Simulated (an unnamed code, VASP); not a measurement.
## Cross-check of C (Graphite 3R) between VASP and the unnamed code

Aim: how closely do two programs agree when they are given the same cell, functional and k mesh? The two relaxations start from unlike cells of this crystal (the structure described is the unnamed code's start), so only their ends are compared.

Program: the unnamed code. Level of theory: plane waves, with VASP 6.6.1 beside it; BLYP. Results are calculated unless marked as measured.

### Step 1. Starting point

It takes space group R-3m (No. 166, trigonal). Conventional cell: a = 2.459 Å, b = 2.459 Å, c = 10.789 Å, α = 90.00°, β = 90.00°, γ = 120.00°. Nearest to C lie 3 C at 1.42 Å.

### Step 2. The unnamed code: relaxation of cell and atoms, BLYP

The unnamed code runs on its NC files.

The relaxed volume is the usual yardstick between codes: in a stiff, nearly cubic crystal its relative difference is about their pressure difference at one cell divided by the bulk modulus.

The input, input.yaml:

```yaml
crystal:
  lattice:
    - [1.2294608039, 0.7098295261, 3.5964089689]
    - [-1.2294608039, 0.7098295261, 3.5964089689]
    - [0.0, -1.4196590521, 3.5964089689]
  atoms:
    - { symbol: C, position: [0.833365926, 0.833365926, 0.833365926] }
    - { symbol: C, position: [0.166634074, 0.166634074, 0.166634074] }
kpoints:
  mp_grid: { grid: [16, 16, 16] }
hamiltonian:
  xc: blyp
  pseudopotentials: { kind: nc }
scf:
  occupations: { method: fixed }
output:
  forces: true
  stress: true
  eigenvalues: true
relax:
  adjacent_minimum: "off"
  f_tol: 0.001
  max_steps: 60
  cell: { stress_tol: 0.01 }
```

Run with:

```sh
> dft run input.yaml --threads 4 --pin off --max-ram 7168MiB --backend cpu --events-out ev --progress --plain --runs-dir out
```

Numbers of over 12 decimals in the logs are rounded to 6 here.

What it wrote:

```text
basis.fft_grid_basis auto: the FFT boxes are laid along the combinations [[1, 0, -1], [0, 1, -1], [0, 0, 1]] of the cell's own vectors, 2.459, 2.459 and 3.866 Å long. The dense box has 27×27×45 points. Along the cell's own vectors, as sized, it would have 45×45×45, 2.78 times as many. Of the 12 symmetry operations that the crystal satisfies within crystal.symmetry.tolerance (time reversal apart; of a slab, those that [...]
Engine: dft, aarch64-unknown-linux-gnu
Pseudopotentials: kind: nc
Pseudopotential: C, nc, valence charge 4, recommended cutoff 1115.666836 eV (normal), C.nc.paw
Functional definition: BLYP
  parameter beta = 0.0042
  parameter a = 0.04918
  parameter b = 0.132
  parameter c = 0.2533
  parameter d = 0.349
  exchange = b88_x(beta = beta)
  correlation = lyp_c(a = a, b = b, c = c, d = d)
Crystal: 2 atoms, lattice volume = 18.832 Å³
Basis set: ecut = 1115.666836 eV, 1633 PW (Γ), FFT grids on a1−a3, a2−a3, a3, exchange–correlation on 54×54×90 points (8 copies of the dense FFT grid, shifted against one another)
Bands: 8, of which v1, the nominal top of the filled ones, is band 4 counted from 1 (3 counted from 0)
Symmetry: 12 space group operations
Space group: R-3m (ITA 166), of the structure as read, at distance tolerance 2.7e-5 Å
k-points: 417 of 4096
Non-local potential: C, projectors of the file, l = 0: 2, l = 1: 2
Initial density: superposition of atomic densities (chi_scale 0.1, normalization cell)
Initial wavefunctions: pseudopotential atomic-orbital guess
Functional: x = b88, c = lyp
SCF iter   1: F=—  HF=-327.888695 eV  |F-HF|=—  |Δ(HF+E_count)|=         —  Δρ=1.34e-1  dr2=2.97e0  ethr=3.10e-3  ⟨swp⟩=5.5  Hψ=24580  notcnv=0  defer=788
preconditioner: auto → none  [insulator: Δε(μ)=0.831 eV  Ē_g=19.211 eV  n_scr=2 (ndim 8)  ℏωp=24.2 eV  f_vac=0.000  ε∞_Penn≈2.6]
SCF iter   2: F=—  HF=-326.689346 eV  |F-HF|=—  |Δ(HF+E_count)|=    1.20e0  Δρ=4.73e-2  dr2=2.44e-1  ethr=3.10e-3  ⟨swp⟩=3.1  Hψ=10452  notcnv=0  defer=778
SCF iter   3: F=—  HF=-326.619481 eV  |F-HF|=—  |Δ(HF+E_count)|=   6.99e-2  Δρ=1.03e-2  dr2=6.08e-3  ethr=3.05e-3  ⟨swp⟩=2.9  Hψ=7195  notcnv=0  defer=803
SCF iter   4: F=—  HF=-326.620426 eV  |F-HF|=—  |Δ(HF+E_count)|=   9.45e-4  Δρ=4.01e-4  dr2=4.34e-5  ethr=7.60e-5  ⟨swp⟩=2.4  Hψ=6017  notcnv=0  defer=827
SCF iter   5: F=—  HF=-326.620421 eV  |F-HF|=—  |Δ(HF+E_count)|=   5.59e-6  Δρ=1.28e-4  dr2=1.08e-6  ethr=5.42e-7  ⟨swp⟩=2.4  Hψ=5177  notcnv=0  defer=821
SCF iter   6: F=-326.620422 eV  HF=-326.620422 eV  |F-HF|=1.26e-8  |Δ(HF+E_count)|=   8.66e-7  Δρ=1.43e-5  dr2=2.20e-8  ethr=1.25e-9  ⟨swp⟩=11.2  Hψ=24370  notcnv=0
SCF 1 converged in 6 iterations: F = -326.620422 eV  dr2 = 2.20e-8
relax step   1: F+E_penalty+E_count = -326.62042171 eV  Δ(F+E_penalty+E_count) = +0.000e0 eV  max|allowed force component| = 1.723e-3 eV/Å  Δτ_max = 0.0000 Å  P = +8.247 GPa  Ω = 18.832 Å³  (6 SCF iters, dr2 threshold 1.00e-7 eV, accepted)
[...]
relax step  50: F+E_penalty+E_count = -326.67074334 eV  Δ(F+E_penalty+E_count) = -3.448e-5 eV  max|allowed force component| = 2.252e-5 eV/Å  Δτ_max = 0.0000 Å  P = +0.003 GPa  Ω = 36.690 Å³  energy of the carried Pulay correction = -6.046e-6 eV  (6 SCF iters, dr2 threshold 4.66e-10 eV, accepted)
[...]
relax step  51: F+E_penalty+E_count = -326.67075400 eV  Δ(F+E_penalty+E_count) = -1.066e-5 eV  max|allowed force component| = 2.340e-5 eV/Å  Δτ_max = 0.0000 Å  P = +0.004 GPa  Ω = 36.690 Å³  stress off target by 1.13e-2 GPa  SCF on the basis re-selected at this cell (its energy is not comparable with the rows above)  (5 SCF iters)
[...]
relax step  52: F+E_penalty+E_count = -326.67078407 eV  Δ(F+E_penalty+E_count) = -3.007e-5 eV  max|allowed force component| = 3.611e-5 eV/Å  Δτ_max = 0.0000 Å  P = +0.000 GPa  Ω = 37.627 Å³  energy of the carried Pulay correction = -1.085e-5 eV  (6 SCF iters, dr2 threshold 3.18e-10 eV, accepted)
[...]
relax step  53: F+E_penalty+E_count = -326.67081083 eV  Δ(F+E_penalty+E_count) = -2.676e-5 eV  max|allowed force component| = 3.516e-5 eV/Å  Δτ_max = 0.0000 Å  P = +0.003 GPa  Ω = 37.627 Å³  stress off target by 8.38e-3 GPa  SCF on the basis re-selected at this cell (its energy is not comparable with the rows above)  (5 SCF iters)
basis re-selected at this cell: Δ(F+E_penalty+E_count) = -2.676e-5 eV, ΔP = +0.003 GPa vs the last step (what re-selecting the basis moved, of the pressure what is left beyond the Pulay correction that the steps carried, after the strain that the cell walked since its last selection, with what the two solves' SCF thresholds leave and, on support functions, any second-order correction that the steps lacked; it is no m [...]
SCF converged after 5 iterations
Free energy (F): -326.670811 eV
Harris-Foulkes:  -326.670811 eV  (|F-HF|=2.86e-11)
Internal energy: -326.670811 eV  (E = F + TS)
E sigma→0 (E₀):  -326.670811 eV
Fermi energy:    0.788678 eV
--- Per-component energies (eV) ---
  E_band       = -61.490609
  E_kinetic    = 229.679652
  E_local      = -920.719227  (includes V_loc(G=0)·N_el)
  E_nonlocal   = 0.139360
  E_hartree    = 377.004938
  E_xc         = -115.198128
  E_vxc        = -124.600275  (∫ρ·V_xc dr)
  E_ewald      = 102.422594
  E_smearing   = -0.000000  (= −TS)
  E_closure    = -0.000000  (closes the sum)
  Σ components = -326.670811   (vs F -326.670811, Δ=0.00e0)
--- Forces (eV/Å), atoms counted from 1 ---
  atom   1  C     -0.00000000    -0.00000000    -0.00003516
  atom   2  C      0.00000000     0.00000000     0.00003516
  max |Σ_I F_I| component: 1.36e-20 eV/Å
--- Stress (GPa, compression-positive) ---
        0.000685      -0.000000      -0.000000
       -0.000000       0.000685       0.000000
       -0.000000       0.000000       0.008379
  P = ⅓ Tr σ = 0.0032 GPa (0.032 kbar)
--- Band table (eV; the first three rows and the last of 417) ---
  k-point 0: bands = ["-17.9193", "-6.0684", "-1.7789", "-1.7789", "4.1530", "7.8409", "9.6189", "9.6189"]
  k-point 1: bands = ["-17.8287", "-5.9601", "-2.1424", "-1.9656", "4.2787", "7.9465", "9.6573", "10.0010"]
  k-point 2: bands = ["-17.5573", "-5.6370", "-3.1220", "-2.4494", "4.6556", "8.2619", "9.6707", "11.0645"]
  k-point 416: bands = ["-17.9193", "-6.0738", "-1.7789", "-1.7789", "5.2526", "5.5636", "9.6189", "9.6189"]
--- Relaxed structure (42 steps of the walk, 42 accepted, 11 SCFs on fresh bases) ---
  F+E_penalty+E_count = -326.67081083 eV   max|allowed force component| = 3.516e-5 eV/Å   (the final SCF, on the basis selected at the relaxed cell)
  cell:  # Å, volume = 37.6266 Å³
    - [1.241746, 0.716922, 7.044320]
    - [-1.241746, 0.716922, 7.044320]
    - [0, -1.433845, 7.044320]
  atoms:
    - { symbol: C, position: [0.833333, 0.833333, 0.833333] }
    - { symbol: C, position: [0.166667, 0.166667, 0.166667] }
```

It took 5.7 min on 4 threads of Arm Neoverse V1, shared host.

### Step 3. VASP: relaxation of cell and atoms, BLYP

Its own start cell and the same functional (in two slightly different forms) and mesh now go to VASP, with its own data sets.

Lines of VASP's logs that name or quote its potential files are left out.

The input, INCAR:

```
SYSTEM = C
PREC = Accurate
ENCUT = 600
EDIFF = 1E-07
NELM = 120
ISMEAR = 0
SIGMA = 0.01
LREAL = .FALSE.
ALGO = Normal
GGA = B5
ALDAX = 1
AGGAX = 1
AGGAC = 1
ALDAC = 0
NBANDS = 10
LORBIT = 11
LWAVE = .FALSE.
LCHARG = .FALSE.
ISIF = 3
IBRION = 2
NSW = 80
EDIFFG = -0.005
LASPH = .TRUE.
GGA_COMPAT = .FALSE.
NELMIN = 4
EFERMI = MIDGAP
KPAR = 2
```

The input, POSCAR:

```
C
1.0
    1.2369498224      0.7141537375      4.2559402093
   -1.2369498224      0.7141537375      4.2559402093
    0.0000000000     -1.4283062848      4.2559401727
C
2
Direct
    0.8333379166      0.8333379166      0.8333385036
    0.1666618486      0.1666618486      0.1666619660
```

The input, KPOINTS:

```
Automatic mesh
0
Gamma
16 16 16
0 0 0
```

PAW data sets: C (PBE family, release 64).

Run with:

```sh
> mpirun -np 2 vasp_std
```

What it wrote:

```text
[banner, memory and clock lines left out]
running    2 mpi-ranks, on    1 nodes
 distrk:  each k-point on    1 cores,    2 groups
 distr:  one band on    1 cores,    1 groups

 POSCAR found type information on POSCAR C
 POSCAR found :  1 types and       2 ions
|                                                                             |
|               ----> ADVICE to this user running VASP <----                  |
|                                                                             |
|     You enforced a specific xc type in the INCAR file but a different       |
|     [... a line on the potential file left out ...]
|     I HOPE YOU KNOW WHAT YOU ARE DOING!                                     |
|                                                                             |

 LDA part: xc-table for (Slater(with rela. corr.)+VWN5), standard interpolation
 POSCAR, INCAR and KPOINTS ok, starting setup
 FFT: planning ... GRIDC
 FFT: planning ... GRID_SOFT
 FFT: planning ... GRID
 WAVECAR not read
 entering main loop
       N       E                     dE             d eps       ncg     rms          rms(c)
DAV:   1     0.164106563493E+02    0.16411E+02   -0.48235E+03  8396   0.793E+02
DAV:   2    -0.176526373039E+02   -0.34063E+02   -0.32462E+02 11530   0.146E+02
DAV:   3    -0.186722145418E+02   -0.10196E+01   -0.10161E+01 10420   0.236E+01
DAV:   4    -0.186776048258E+02   -0.53903E-02   -0.53893E-02 10626   0.199E+00
DAV:   5    -0.186776271806E+02   -0.22355E-04   -0.22354E-04 10388   0.115E-01    0.625E+00
DAV:   6    -0.176762722175E+02    0.10014E+01   -0.88622E-01  9552   0.591E+00    0.356E+00
DAV:   7    -0.173406618533E+02    0.33561E+00   -0.11366E+00  9998   0.662E+00    0.100E+00
DAV:   8    -0.173446253352E+02   -0.39635E-02   -0.33174E-02  9712   0.128E+00    0.196E-01
DAV:   9    -0.173434300256E+02    0.11953E-02   -0.18830E-03  9814   0.280E-01    0.101E-01
DAV:  10    -0.173433336295E+02    0.96396E-04   -0.69126E-04 10482   0.175E-01    0.478E-02
DAV:  11    -0.173433295478E+02    0.40817E-05   -0.20028E-05  9364   0.353E-02    0.990E-03
DAV:  12    -0.173433295932E+02   -0.45317E-07   -0.83471E-07 10360   0.798E-03
   1 F= -.17343330E+02 E0= -.17343330E+02  d E =-.173433E+02
[... from here on, the cycles between the ionic steps are left out ...]
   2 F= -.17343347E+02 E0= -.17343347E+02  d E =-.178175E-04
   3 F= -.17343350E+02 E0= -.17343350E+02  d E =-.204542E-04
   4 F= -.17343372E+02 E0= -.17343372E+02  d E =-.215357E-04
  17 F= -.17345986E+02 E0= -.17345986E+02  d E =-.116728E-04
  18 F= -.17345998E+02 E0= -.17345998E+02  d E =-.118305E-04
  19 F= -.17346014E+02 E0= -.17346014E+02  d E =-.277861E-04
  20 F= -.17346026E+02 E0= -.17346026E+02  d E =-.118917E-04
  21 F= -.17346026E+02 E0= -.17346026E+02  d E =-.122810E-04
  22 F= -.17346027E+02 E0= -.17346027E+02  d E =-.134506E-04
  23 F= -.17346034E+02 E0= -.17346034E+02  d E =-.677731E-05
  24 F= -.17346035E+02 E0= -.17346035E+02  d E =-.711732E-05
  25 F= -.17346036E+02 E0= -.17346036E+02  d E =-.826280E-05
  26 F= -.17346038E+02 E0= -.17346038E+02  d E =-.103881E-04
  27 F= -.17346041E+02 E0= -.17346041E+02  d E =-.138741E-04
 curvature:  -4.02 expect dE=-0.180E-03 dE for cont linesearch -0.131E-07
 trial: gam= 0.04307 g(F)=  0.163E-05 g(S)=  0.431E-04 ort = 0.173E-05 (trialstep = 0.210E+00)
 search vector abs. value=  0.466E-04
 bond charge predicted
       N       E                     dE             d eps       ncg     rms          rms(c)
DAV:   1    -0.173460477929E+02   -0.65026E-05   -0.69444E-05  8890   0.693E-02    0.428E-03
DAV:   2    -0.173460474355E+02    0.35739E-06   -0.11342E-06 10564   0.852E-03    0.294E-03
DAV:   3    -0.173460472365E+02    0.19903E-06   -0.55886E-07 10314   0.445E-03    0.362E-04
DAV:   4    -0.173460472340E+02    0.24274E-08   -0.12806E-08  5488   0.907E-04
  28 F= -.17346047E+02 E0= -.17346047E+02  d E =-.594314E-05
 trial-energy change:   -0.000006  1 .order   -0.000006   -0.000009   -0.000003
 step:   0.2997(harm=  0.2997)  dis= 0.00005  next Energy=   -17.346048 (dE=-0.671E-05)
 reached required accuracy - stopping structural energy minimisation
```

Parts of OUTCAR (step 3):

```text
ion  position               nearest neighbor table
   1  0.833  0.833  0.833-   2 1.43   2 1.43   2 1.43
   2  0.167  0.167  0.167-   1 1.43   1 1.43   1 1.43

  LATTYP: Found a trigonal (rhomboedric) cell.
 ALAT       =     4.4892190289
 COS(alpha) =     0.8481577550

 Subroutine GETGRP returns: Found 12 space group operations
 (whereof 12 operations were pure point group operations)

The static configuration has the point symmetry D_3d.

 Found    417 irreducible k-points:

   k-points           NKPTS =    417   k-points in BZ     NKDIM =    417   number of bands    NBANDS=     10

   dimension x,y,z NGX =    36 NGY =   36 NGZ =   36
   dimension x,y,z NGXF=    72 NGYF=   72 NGZF=   72

   ENCUT  =  600.0 eV  44.10 Ry    6.64 a.u.   8.97  8.97  8.97*2*pi/ulx,y,z

   NELECT =       8.0000    total number of electrons

 k-points in reciprocal lattice and weights: Automatic mesh
   0.00000000  0.00000000  0.00000000       0.000
   0.06250000  0.00000000  0.00000000       0.001
   0.12500000  0.00000000  0.00000000       0.001
   0.18750000  0.00000000  0.00000000       0.001
   0.25000000  0.00000000  0.00000000       0.001
   0.31250000 -0.00000000 -0.00000000       0.001
   0.37500000  0.00000000  0.00000000       0.001
   0.43750000  0.00000000  0.00000000       0.001
   0.50000000  0.00000000  0.00000000       0.001
[...]
-0.43750000  0.50000000  0.43750000       0.001
   0.50000000  0.50000000  0.50000000       0.000

 average (electrostatic) potential at core
       1 -53.1505       2 -53.1505

 E-fermi :   2.3175

 k-point     1 :       0.0000    0.0000    0.0000
  band No.  band energies     occupation
      1     -17.0513      2.00000
      2      -5.1014      2.00000
      3      -0.8962      2.00000
      4      -0.8962      2.00000
      5       5.0389      0.00000
      6      10.5976      0.00000
      7      10.5977      0.00000
      8      13.5059      0.00000
      9      14.5776      0.00000
    ...

 k-point     2 :       0.0625    0.0000    0.0000
  band No.  band energies     occupation
      1     -16.9602      2.00000
      2      -4.9940      2.00000
      3      -1.2574      2.00000
      4      -1.0837      2.00000
      5       5.1670      0.00000
      6      10.6464      0.00000
      7      10.9820      0.00000
      8      13.1960      0.00000
      9      14.7395      0.00000
    ...

 k-point     3 :       0.1250    0.0000    0.0000
  band No.  band energies     occupation
      1     -16.6874      2.00000
      2      -4.6730      2.00000
      3      -2.2323      2.00000
      4      -1.5699      2.00000
      5       5.5513      0.00000
      6      10.6821      0.00000
      7      12.0522      0.00000
      8      12.3220      0.00000
      9      15.2659      0.00000
    ...

  Total       -0.0080621     -0.0080621      0.0037611      0.0000000      0.0000000      0.0000000
  in kB       -0.5068273     -0.5068274      0.2364445      0.0000000      0.0000000      0.0000000
  external PRESSURE =      -0.2590701 kB  Pullay stress =       0.0000000 kB

  energy-cutoff  :      600.00
  volume of cell :       25.49
      direct lattice vectors                 reciprocal lattice vectors
     1.237055595  0.714214857  4.807636809     0.404185553  0.233356627  0.069334112
    -1.237055595  0.714214857  4.807636809    -0.404185553  0.233356627  0.069334112
    -0.000000000 -1.428428369  4.807636742    -0.000000000 -0.466713260  0.069334178

 POSITION                                       TOTAL-FORCE (eV/Angst)
 -----------------------------------------------------------------------------------
     -0.00000      0.00000     12.01919         0.000000     -0.000000     -0.002965
     -0.00000      0.00000      2.40372        -0.000000      0.000000      0.002965
 -----------------------------------------------------------------------------------
    total drift:                               -0.000000      0.000195     -0.000000

  FREE ENERGIE OF THE ION-ELECTRON SYSTEM (eV)
  ---------------------------------------------------
  free  energy   TOTEN  =       -17.3460472340 eV

  energy  without entropy=      -17.3460472340  energy(sigma->0) =      -17.34604723

 reached required accuracy - stopping structural energy minimisation

 total charge
# of ion       s       p       d       tot
------------------------------------------
    1        0.855   1.788   0.000   2.644
    2        0.855   1.788   0.000   2.644
--------------------------------------------------
tot          1.711   3.576   0.000   5.287

[... 3 further parts left out ...]
```

CONTCAR:

```
C
   1.00000000000000
     1.2370555954240203    0.7142148571284797    4.8076368091930046
    -1.2370555954240203    0.7142148571284799    4.8076368091930046
    -0.0000000000000001   -1.4284283694379301    4.8076367419491630
  C
     2
Direct
     0.8333401414924011    0.8333401414924011    0.8333407284921694
     0.1666596237076011    0.1666596237076011    0.1666597411078269
```

After so large a change of volume the plane waves of the start cell no longer fit, so the final stress carries a basis-set error.

### Step 4. Comparison

Known differences besides the potentials themselves: fixed occupations in the unnamed code, narrow Gaussian smearing in VASP; the cutoff is 1115.67 eV in the unnamed code and 600 eV in VASP; VASP's log shows a relativistic correction to its local exchange, the unnamed code's none; the unnamed code adds a Pulay correction to the stress that steers its cell, VASP none. Total energies have different zeros and are not compared.

Compared:

| quantity | unnamed code | VASP | difference |
| --- | --- | --- | --- |
| volume (Å³) | 37.63 | 25.49 | +47.64 % |
| edge a after relaxation, in the typed setting (Å) | 7.189 | 5.015 | +43.33 % |

### Step 5. Summary of results

```json
{
 "difference in volume (relaxation of cell and atoms, BLYP)": "48 %"
}
```

**Reading.** The difference in volume is 48 % (relaxation of cell and atoms, BLYP), beyond the 1.2 % picked in this series as the mark of a large difference, as far as the stopping tolerances let one tell. The two walks of the relaxation of cell and atoms, BLYP pair probably ended in different structures or states, so their differences don't measure the programs' agreement. What causes the difference of the relaxation of cell and atoms, BLYP pair stays open here. How closely two codes agree says nothing of how well the functional describes the real material.

[Lines on the potential files, build, host, timing and source positions are cut from VASP's logs without a mark.]

[Logs are printed without paths, hosts, clocks, repeated set-up lines and the standing remarks that a program may print on its own settings, such as how far it seeks lower states.]

[Hosts, paths, dates, database ids (printed as entryN), source tags and the programs' standing remarks are cut or masked in the printed files.]

[VASP runs that did not converge can be left out without a line of their own.]
